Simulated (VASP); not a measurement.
A run of VASP 6.6.1 is set up as follows.

The input INCAR:

```
SYSTEM = YCl
PREC = Accurate
ENCUT = 520
EDIFF = 1E-7
ISMEAR = -1
SIGMA = 0.02
LREAL = .False.
LASPH = .True.
NELM = 80
ALGO = Normal
ISIF = 2
LWAVE = .False.
LCHARG = .True.
GGA = PS
LELF = .True.
LVHAR = .True.
NBANDS = 26
```

Contents of KPOINTS:

```
regular mesh
0
Gamma
  8 8 8
  0 0 0
```

The input POSCAR:

```
YCl
1.0
    1.8573891168      1.0723641065      9.1750000000
   -1.8573891168      1.0723641065      9.1750000000
    0.0000000000     -2.1447282131      9.1750000000
Y Cl
2 2
Direct
    0.2168300000      0.2168300000      0.2168300000
    0.7831700000      0.7831700000      0.7831700000
    0.3883000000      0.3883000000      0.3883000000
    0.6117000000      0.6117000000      0.6117000000
```

Potentials or basis: VASP PAW PBE potentials, release 64 (Y_sv, Cl).

Command:

```console
$ cat potpaw_PBE.64/Y_sv/POTCAR potpaw_PBE.64/Cl/POTCAR > POTCAR
$ mpirun -np 1 vasp_std > vasp.out
```

(1) What does it give for the band gap on the k mesh?

(2) Predict the pressure.

(3) Estimate the largest force.

Answers

(1) zero (bands 18 and 19 overlap by 0.11 eV).

(2) 0.2 GPa.

(3) 0.135 eV/Å.

Caveat: the cell differs from its parent crystal (equal xx and yy strain of -1 %); the PAW data sets were made with another functional, which shifts forces and pressure a little.

Run time: the PBEsol single point behind this (4 atoms in its input) needed 19 min of wall time on one MPI rank of Intel Xeon 8259CL. The host was shared, so the time is rough.
